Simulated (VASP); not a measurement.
# AlRh (Pm-3m) in VASP: a series of runs

The runs below take AlRh through single point, with PBEsol.

Program: VASP 6.6.1. These are calculated values, not measurements. Logs are shortened: lines on timing, memory, paths and dates and some standing lists are left out, and cuts for length are marked.

### Step 1. Starting point

The structure is cubic, space group Pm-3m (No. 221). Conventional cell: a = 2.875 Å, b = 2.875 Å, c = 2.875 Å, α = 90.00°, β = 90.00°, γ = 90.00°. Al (site symmetry m-3m) has 8 Rh at 2.49 Å as nearest neighbours. Around Rh (site symmetry m-3m) lie 8 Al at 2.49 Å.

The cell comes from a database or a generator and needn't be the stable form of this composition.

### Step 2. Single point, PBEsol

INCAR

```
SYSTEM = AlRh
  PREC = Accurate
  ENCUT = 520
  EDIFF = 1E-6
  ISMEAR = -1
  SIGMA = 0.05
  LREAL = .False.
  LASPH = .True.
  NELM = 60
  ALGO = Normal
  ISIF = 2
  LWAVE = .False.
  LCHARG = .False.
  GGA = PS
  NBANDS = 16
```

KPOINTS

```
regular mesh
0
Gamma
  10 10 10
  0 0 0
```

POSCAR

```
AlRh
1.0
    2.8745708546      0.0000000000      0.0000000000
    0.0000000000      2.8745708546      0.0000000000
    0.0000000000      0.0000000000      2.8745708546
Al Rh
1 1
Direct
    0.0000000000      0.0000000000      0.0000000000
    0.5000000000      0.5000000000      0.5000000000
```

Potentials or basis: VASP PAW PBE potentials, release 64 (Al, Rh_pv).

Started as:

```bash
$ cat potpaw_PBE.64/Al/POTCAR potpaw_PBE.64/Rh_pv/POTCAR > POTCAR
$ mpirun -np 1 vasp_std > vasp.out
```

OUTCAR:

```text
SYSTEM = AlRh
   PREC = Accurate
   ENCUT = 520
   EDIFF = 1E-6
   ISMEAR = -1
   LREAL = .False.
   LASPH = .True.
   NELM = 60
   ISIF = 2
   GGA = PS

 ion  position               nearest neighbor table
   1  0.000  0.000  0.000-   2 2.49   2 2.49   2 2.49   2 2.49   2 2.49   2 2.49   2 2.49   2 2.49

   2  0.500  0.500  0.500-   1 2.49   1 2.49   1 2.49   1 2.49   1 2.49   1 2.49   1 2.49   1 2.49

  LATTYP: Found a simple cubic cell.
 ALAT       =     2.8745708546

  Lattice vectors:

 A1 = (   2.8745708546,   0.0000000000,   0.0000000000)
 A2 = (   0.0000000000,   2.8745708546,   0.0000000000)
 A3 = (   0.0000000000,   0.0000000000,   2.8745708546)

Analysis of symmetry for initial positions (statically):
=====================================================================
 Subroutine PRICEL returns:
 Original cell was already a primitive cell.

 Routine SETGRP: Setting up the symmetry group for a
 simple cubic supercell.

 Subroutine GETGRP returns: Found 48 space group operations
 (whereof 48 operations were pure point group operations)
 out of a pool of 48 trial point group operations.

The static configuration has the point symmetry O_h .

Analysis of symmetry for dynamics (positions and initial velocities):
=====================================================================
 Subroutine PRICEL returns:
 Original cell was already a primitive cell.

 Routine SETGRP: Setting up the symmetry group for a
 simple cubic supercell.

 Subroutine GETGRP returns: Found 48 space group operations
 (whereof 48 operations were pure point group operations)
 out of a pool of 48 trial point group operations.

The dynamic configuration has the point symmetry O_h .

 Subroutine INISYM returns: Found 48 space group operations
 (whereof 48 operations are pure point group operations),
 and found     1 'primitive' translations

----------------------------------------------------------------------------------------

                                     Primitive cell

  volume of cell :      23.7530

  direct lattice vectors                    reciprocal lattice vectors
     2.874570855  0.000000000  0.000000000     0.347878014  0.000000000  0.000000000
     0.000000000  2.874570855  0.000000000     0.000000000  0.347878014  0.000000000
     0.000000000  0.000000000  2.874570855     0.000000000  0.000000000  0.347878014

  length of vectors
     2.874570855  2.874570855  2.874570855     0.347878014  0.347878014  0.347878014

  position of ions in fractional coordinates (direct lattice)
     0.000000000  0.000000000  0.000000000
     0.500000000  0.500000000  0.500000000

  ion indices of the primitive-cell ions
   primitive index   ion index
                 1           1
                 2           2

----------------------------------------------------------------------------------------

 KPOINTS: regular mesh

Automatic generation of k-mesh.
 Grid dimensions read from file:
 generate k-points for:   10   10   10

 Generating k-lattice:

  Cartesian coordinates                     Fractional coordinates (reciprocal lattice)
     0.034787801  0.000000000  0.000000000     0.100000000  0.000000000  0.000000000
     0.000000000  0.034787801  0.000000000     0.000000000  0.100000000  0.000000000
     0.000000000  0.000000000  0.034787801     0.000000000  0.000000000  0.100000000

  Length of vectors
     0.034787801  0.034787801  0.034787801

  Shift w.r.t. Gamma in fractional coordinates (k-lattice)
     0.000000000  0.000000000  0.000000000

 Subroutine IBZKPT returns following result:
 ===========================================

 Found     56 irreducible k-points:

 Following reciprocal coordinates:
            Coordinates               Weight
  0.000000  0.000000  0.000000      1.000000
  0.100000  0.000000  0.000000      6.000000
  0.200000  0.000000  0.000000      6.000000
  0.300000  0.000000  0.000000      6.000000
  0.400000  0.000000  0.000000      6.000000
  0.500000  0.000000  0.000000      3.000000
[... 16 lines left out ...]
  0.200000  0.100000  0.100000     24.000000
  0.300000  0.100000  0.100000     24.000000
 [... further k-points ...]
   k-points           NKPTS =     56   k-points in BZ     NKDIM =     56   number of bands    NBANDS=     16
   number of dos      NEDOS =    301   number of ions     NIONS =      2
   total plane-waves  NPLWV =  13824
   dimension x,y,z NGX =    24 NGY =   24 NGZ =   24
   dimension x,y,z NGXF=    48 NGYF=   48 NGZF=   48
   ions per type =               1   1
   NGX,Y,Z   is equivalent  to a cutoff of  13.88, 13.88, 13.88 a.u.
   NGXF,Y,Z  is equivalent  to a cutoff of  27.76, 27.76, 27.76 a.u.
 SYSTEM =  AlRh
   PREC   = accura    normal or accurate (medium, high low for compatibility)
   ISTART =      0    job   : 0-new  1-cont  2-samecut
   ICHARG =      2    charge: 1-file 2-atom 10-const
   ISPIN  =      1    spin polarized calculation?
   LNONCOLLINEAR =      F non collinear calculations
   LSORBIT =      F    spin-orbit coupling
   LASPH  =      T    aspherical Exc in radial PAW
   ENCUT  =  520.0 eV  38.22 Ry    6.18 a.u.   5.34  5.34  5.34*2*pi/ulx,y,z
   NELM   =     60;   NELMIN=  2; NELMDL= -5     # of ELM steps
   EDIFF  = 0.1E-05   stopping-criterion for ELM
   LREAL  =      F    real-space projection
   EDIFFG = 0.1E-04   stopping-criterion for IOM
   NSW    =      0    number of steps for IOM
   IBRION =     -1    ionic relax: 0-MD 1-quasi-New 2-CG
   NFREE  =      0    steps in history (QN), initial steepest desc. (CG)
   ISIF   =      2    stress and relaxation
   ISYM   =      2    0-nonsym 1-usesym 2-fastsym
   POTIM  = 0.5000    time-step for ionic-motion
   TEBEG  =    0.0;   TEEND  =   0.0 temperature during run
   PSTRESS=    0.0 pullay stress
   NELECT =      18.0000    total number of electrons
   NUPDOWN=      -1.0000    fix difference up-down
   EMIN   =  10.00;   EMAX   =-10.00  energy-range for DOS
   EFERMI =   0.00;   METHOD = LEGACY
   ISMEAR =    -1;   SIGMA  =   0.05  broadening in eV -4-tet -1-fermi 0-gaus
   EFERMI_NEDOS =   21; number of points for ismear=-14 and -15
   IALGO  =     38    algorithm
   IMIX   =      4    mixing-type and parameters
     AMIX     =   0.40;   BMIX     =  1.00
     AMIX_MAG =   1.60;   BMIX_MAG =  1.00
  volume/ion in A,a.u.               =      11.88        80.15
[... 32 lines left out ...]
 Fermi energy:        13.3522960200

 k-point     1 :       0.0000    0.0000    0.0000
  band No.  band energies     occupation
      1     -33.6939      2.00000
      2     -33.6939      2.00000
      3     -33.6939      2.00000
      4       1.5908      2.00000
      5       7.4821      2.00000
      6       7.4821      2.00000
[... 8 lines left out ...]
     15      29.0417      0.00000
     16      33.0533      0.00000

 k-point     2 :       0.1000    0.0000    0.0000
  band No.  band energies     occupation
      1     -33.7155      2.00000
      2     -33.6921      2.00000
      3     -33.6921      2.00000
      4       1.7983      2.00000
      5       7.5508      2.00000
      6       7.5667      2.00000
[... 8 lines left out ...]
     15      29.6563      0.00000
     16      32.2660      0.00000

 k-point     3 :       0.2000    0.0000    0.0000
  band No.  band energies     occupation
      1     -33.7719      2.00000
      2     -33.6874      2.00000
      3     -33.6874      2.00000
      4       2.4001      2.00000
      5       7.7262      2.00000
      6       7.7384      2.00000
[... 8 lines left out ...]
     15      30.5722      0.00000
     16      30.5722      0.00000

 k-point     4 :       0.3000    0.0000    0.0000
  band No.  band energies     occupation
      1     -33.8411      2.00000
      2     -33.6816      2.00000
      3     -33.6816      2.00000
      4       3.3356      2.00000
      5       7.6634      2.00000
      6       7.9880      2.00000
[... 8 lines left out ...]
     15      28.6904      0.00000
     16      28.6904      0.00000

 k-point     5 :       0.4000    0.0000    0.0000
  band No.  band energies     occupation
      1     -33.8966      2.00000
      2     -33.6768      2.00000
      3     -33.6768      2.00000
      4       4.4990      2.00000
      5       7.0505      2.00000
      6       8.2072      2.00000
[... 8 lines left out ...]
     15      26.9399      0.00000
     16      26.9399      0.00000

 k-point     6 :       0.5000    0.0000    0.0000
  band No.  band energies     occupation
      1     -33.9177      2.00000
      2     -33.6750      2.00000
      3     -33.6750      2.00000
      4       5.4623      2.00000
      5       6.2390      2.00000
      6       8.2957      2.00000
[... 8 lines left out ...]
     15      25.9389      0.00000
     16      26.5465      0.00000

 k-point     7 :       0.1000    0.1000    0.0000
  band No.  band energies     occupation
      1     -33.7146      2.00000
      2     -33.7127      2.00000
      3     -33.6903      2.00000
      4       2.0028      2.00000
      5       7.6214      2.00000
      6       7.6545      2.00000
[... 8 lines left out ...]
     15      30.1723      0.00000
     16      31.4972      0.00000

 k-point     8 :       0.2000    0.1000    0.0000
  band No.  band energies     occupation
      1     -33.7699      2.00000
      2     -33.7087      2.00000
      3     -33.6856      2.00000
      4       2.5945      2.00000
      5       7.7748      2.00000
      6       7.8571      2.00000
[... 8 lines left out ...]
     15      29.7753      0.00000
     16      30.5767      0.00000

 k-point     9 :       0.3000    0.1000    0.0000
  band No.  band energies     occupation
      1     -33.8387      2.00000
      2     -33.7026      2.00000
      3     -33.6797      2.00000
      4       3.5116      2.00000
      5       7.7077      2.00000
      6       8.0881      2.00000
[... 8 lines left out ...]
     15      27.8532      0.00000
     16      28.6193      0.00000
[... 172 lines left out ...]
 k-point    19 :       0.4000    0.4000    0.0000
  band No.  band energies     occupation
      1     -33.8727      2.00000
      2     -33.8710      2.00000
      3     -33.6593      2.00000
      4       5.3740      2.00000
      5       7.6259      2.00000
      6       9.8931      2.00000
[... 8 lines left out ...]
     15      28.0653      0.00000
     16      28.9453      0.00000

 k-point    20 :       0.5000    0.4000    0.0000
  band No.  band energies     occupation
      1     -33.8922      2.00000
      2     -33.8692      2.00000
      3     -33.6574      2.00000
      4       5.3623      2.00000
      5       7.8198      2.00000
      6       9.9426      2.00000
[... 8 lines left out ...]
     15      27.9639      0.00000
     16      29.6808      0.00000

 k-point    21 :       0.5000    0.5000    0.0000
  band No.  band energies     occupation
      1     -33.8895      2.00000
      2     -33.8895      2.00000
      3     -33.6556      2.00000
      4       5.2723      2.00000
      5       8.0900      2.00000
      6       9.9807      2.00000
[... 8 lines left out ...]
     15      27.4414      0.00000
     16      28.3166      0.00000

 k-point    22 :       0.1000    0.1000    0.1000
  band No.  band energies     occupation
      1     -33.7135      2.00000
      2     -33.7109      2.00000
      3     -33.7109      2.00000
      4       2.2041      2.00000
      5       7.7197      2.00000
      6       7.7197      2.00000
[... 8 lines left out ...]
     15      30.6295      0.00000
     16      31.4737      0.00000

 k-point    23 :       0.2000    0.1000    0.1000
  band No.  band energies     occupation
      1     -33.7678      2.00000
      2     -33.7075      2.00000
      3     -33.7061      2.00000
      4       2.7852      2.00000
      5       7.9002      2.00000
      6       7.9042      2.00000
[... 8 lines left out ...]
     15      29.4131      0.00000
     16      30.1977      0.00000

 k-point    24 :       0.3000    0.1000    0.1000
  band No.  band energies     occupation
      1     -33.8364      2.00000
      2     -33.7013      2.00000
      3     -33.7001      2.00000
      4       3.6825      2.00000
      5       7.7949      2.00000
      6       8.1509      2.00000
[... 8 lines left out ...]
     15      27.6181      0.00000
     16      28.7450      0.00000

 [... further k-points ...]
[... 5 lines left out ...]
  --------------------------------------------------------------------------------------
  -------------------------------------------------------------------------------------
  Total        3.9645048      3.9645048      3.9645048     -0.0000000     -0.0000000      0.0000000
  in kB      267.4117461    267.4117461    267.4117461     -0.0000000     -0.0000000      0.0000000
  external PRESSURE =     267.4117461 kB  Pullay stress =       0.0000000 kB

 VOLUME and BASIS-vectors are now :
 -----------------------------------------------------------------------------
  energy-cutoff  :      520.00
  volume of cell :       23.75
      direct lattice vectors                 reciprocal lattice vectors
     2.874570855  0.000000000  0.000000000     0.347878014  0.000000000  0.000000000
     0.000000000  2.874570855  0.000000000     0.000000000  0.347878014  0.000000000
     0.000000000  0.000000000  2.874570855     0.000000000  0.000000000  0.347878014

 POSITION                                       TOTAL-FORCE (eV/Angst)
 -----------------------------------------------------------------------------------
      0.00000      0.00000      0.00000         0.000000      0.000000      0.000000
      1.43729      1.43729      1.43729         0.000000      0.000000      0.000000
 -----------------------------------------------------------------------------------
    total drift:                                0.000000     -0.000000     -0.000000

  FREE ENERGIE OF THE ION-ELECTRON SYSTEM (eV)
  ---------------------------------------------------
  free  energy   TOTEN  =       -14.2211041182 eV

  energy  without entropy=      -14.2182919097  energy(sigma->0) =      -14.21969801
```

It took 6.8 s on 1 thread of Intel Xeon 6975P-C (Granite Rapids), shared host; peak memory 0.15 GiB.

What came out:

```yaml
Free_energy: -14.2211 eV
Pressure: 26.7 GPa
Band_gap_on_the_k_mesh: none (metal or under the smearing width)
```

Caveat: so large a pressure means that the cell lies far from this level's equilibrium, or that cutoff or potentials fall short; the potentials were made for another functional, which shifts forces and pressure.

### Step 3. Single point, PBEsol

This run uses another cell than the first one, of 12.21 Å³/atom, 1.028 times its volume.

INCAR

```
  PREC = Accurate
  ENCUT = 520
  EDIFF = 1E-7
  ISMEAR = -1
  SIGMA = 0.05
  LREAL = F
  LASPH = T
  NELM = 60
  ALGO = Normal
  ISIF = 2
  LWAVE = F
  LCHARG = F
  GGA = PS
  NBANDS = 16
```

KPOINTS

```
regular mesh
0
Gamma
  10 10 10
```

POSCAR

```
AlRh
1.0
    2.9009445374      0.0000000000      0.0000000000
    0.0000000000      2.9009445374      0.0000000000
    0.0000000000      0.0000000000      2.9009445374
Al Rh
1 1
Direct
    0.0000000000      0.0000000000      0.0000000000
    0.5000000000      0.5000000000      0.5000000000
```

Potentials or basis: VASP PAW PBE potentials, release 64 (Al, Rh_pv).

Started as:

```bash
$ cat potpaw_PBE.64/Al/POTCAR potpaw_PBE.64/Rh_pv/POTCAR > POTCAR
$ mpirun -np 1 vasp_std > vasp.out
```

Wall time 8.2 s (1 thread of Intel Xeon 6975P-C (Granite Rapids), shared host); peak memory 0.14 GiB.

It converged, with:

```yaml
Free_energy: -14.3137 eV
Pressure: 18.3 GPa
Band_gap_on_the_k_mesh: none (metal or under the smearing width)
```

Levels at points of the mesh, in eV from the Fermi level:
| k point | band 5 | band 6 | band 7 | band 8 | band 9 | band 10 | band 11 | band 12 | band 13 | band 14 |
| --- | --- | --- | --- | --- | --- | --- | --- | --- | --- | --- |
| (0.00, 0.00, 0.00) | -5.64 | -5.64 | -1.92 | -1.92 | -1.92 | 5.25 | 5.25 | 5.25 | 9.87 | 9.87 |
| (0.50, 0.00, 0.00) | -7.00 | -4.86 | -3.61 | -3.61 | -1.68 | 0.34 | 6.44 | 10.18 | 10.18 | 12.27 |
| (0.50, 0.50, 0.00) | -5.07 | -3.24 | -3.24 | -2.81 | -2.81 | -0.60 | 3.73 | 5.02 | 10.35 | 13.98 |
| (0.50, 0.50, 0.50) | -6.55 | -6.55 | -0.51 | -0.51 | 2.13 | 2.79 | 2.79 | 2.79 | 7.27 | 7.27 |

Caveat: so large a pressure means that the cell lies far from this level's equilibrium, or that cutoff or potentials fall short; the potentials were made for another functional, which shifts forces and pressure.

### Step 4. Single point, PBEsol

This run uses another cell than the first one, of 12.54 Å³/atom, 1.056 times its volume.

INCAR

```
PREC     = Accurate       # precision mode
ENCUT    = 520            # plane-wave cutoff, eV
EDIFF    = 1E-6           # SCF threshold, eV
ISMEAR   = -1             # smearing method
SIGMA    = 0.05           # smearing width, eV
LREAL    = False          # projectors in reciprocal space
LASPH    = True           # aspherical terms in the spheres
NELM     = 80             # most SCF steps
ALGO     = Normal         # electronic algorithm
ISIF     = 2              # what is computed and relaxed
LWAVE    = False          # write WAVECAR
LCHARG   = False          # write CHGCAR
GGA      = PS             # functional
NBANDS   = 16             # bands
```

KPOINTS is that of step 3.

POSCAR

```
AlRh
1.0
    2.9268471985      0.0000000000      0.0000000000
    0.0000000000      2.9268471985      0.0000000000
    0.0000000000      0.0000000000      2.9268471985
Al Rh
1 1
Direct
    0.0000000000      0.0000000000      0.0000000000
    0.5000000000      0.5000000000      0.5000000000
```

Started as:

```bash
$ cat potpaw_PBE.64/Al/POTCAR potpaw_PBE.64/Rh_pv/POTCAR > POTCAR
$ mpirun -np 1 vasp_std > vasp.out
```

Run time: 6.9 s. Hardware: 1 thread of Intel Xeon 6975P-C (Granite Rapids), shared host; peak memory 0.14 GiB.

Results (log left out):

- Free energy: -14.3738 eV
- Pressure: 10.9 GPa
- Band gap on the k mesh: none (metal or under the smearing width)

Levels at points of the mesh, in eV from the Fermi level:
| k point | band 5 | band 6 | band 7 | band 8 | band 9 | band 10 | band 11 | band 12 | band 13 | band 14 |
| --- | --- | --- | --- | --- | --- | --- | --- | --- | --- | --- |
| (0.00, 0.00, 0.00) | -5.42 | -5.42 | -1.85 | -1.85 | -1.85 | 5.17 | 5.17 | 5.17 | 9.76 | 9.76 |
| (0.50, 0.00, 0.00) | -6.89 | -4.67 | -3.48 | -3.48 | -1.62 | 0.31 | 6.51 | 10.09 | 10.09 | 11.97 |
| (0.50, 0.50, 0.00) | -4.89 | -3.11 | -3.11 | -2.73 | -2.73 | -0.59 | 3.63 | 4.80 | 10.17 | 13.86 |
| (0.50, 0.50, 0.50) | -6.33 | -6.33 | -0.51 | -0.51 | 2.01 | 2.79 | 2.79 | 2.79 | 7.08 | 7.08 |

Caveat: the PAW data sets were made with another functional, which shifts forces and pressure a little.

### Step 5. The runs side by side

| cell | gap on the mesh (eV) | pressure (GPa) |
| --- | --- | --- |
| Pm-3m, 11.88 Å³/atom | none | 26.7 |
| Pm-3m, 12.21 Å³/atom | none | 18.3 |
| Pm-3m, 12.54 Å³/atom | none | 10.9 |

Alike in all rows: task single point; level PBEsol; potentials or basis VASP PAW PBE potentials, release 64 (Al, Rh_pv); no spin polarisation; k mesh 10 × 10 × 10; cutoff (eV) 520; smearing fermi-dirac 0.05 eV.

Every run on the cell as given and a fine mesh finds a metal.

Caveats: so large a pressure means that the cell lies far from this level's equilibrium, or that cutoff or potentials fall short (some runs); the potentials were made for another functional, which shifts forces and pressure (some runs); the PAW data sets were made with another functional, which shifts forces and pressure a little (some runs).

Total energies depend on the potentials used, so only differences within one code and one set of settings carry meaning.
